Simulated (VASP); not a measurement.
A run of VASP 6.6.1 is set up as follows.

Contents of INCAR:

```
ALGO = Normal
EDIFF = 1E-6
ENCUT = 520
GGA = PE
ISIF = 2
ISMEAR = 0
LASPH = T
LCHARG = T
LELF = T
LREAL = F
LVHAR = T
LWAVE = F
NBANDS = 15
NELM = 100
PREC = Accurate
SIGMA = 0.1
```

File KPOINTS:

```
k-points
0
Gamma
  12 12 12
```

The input POSCAR:

```
LaP
1.0
    0.0000000000      3.0266449196      3.0266449196
    3.0266449196      0.0000000000      3.0266449196
    3.0266449196      3.0266449196      0.0000000000
La P
1 1
Direct
    0.0000000000      0.0000000000      0.0000000000
    0.5000000000      0.5000000000      0.5000000000
```

Potentials or basis: VASP PAW PBE potentials, release 64 (La, P).

Command:

```console
$ cat potpaw_PBE.64/La/POTCAR potpaw_PBE.64/P/POTCAR > POTCAR
$ mpirun -np 1 vasp_std > vasp.out
```

Q: Estimate the band gap on the k mesh.

A: None (metal or under the smearing width).

Q: Predict the pressure.

A: -0.1 GPa.

The run has no spin-orbit coupling, so splittings on La are missing.

The PBE single point behind this (2 atoms in its input) took 24 s of wall time on one MPI rank of Intel Xeon 6975P-C (Granite Rapids). The host was shared, so the time is rough.
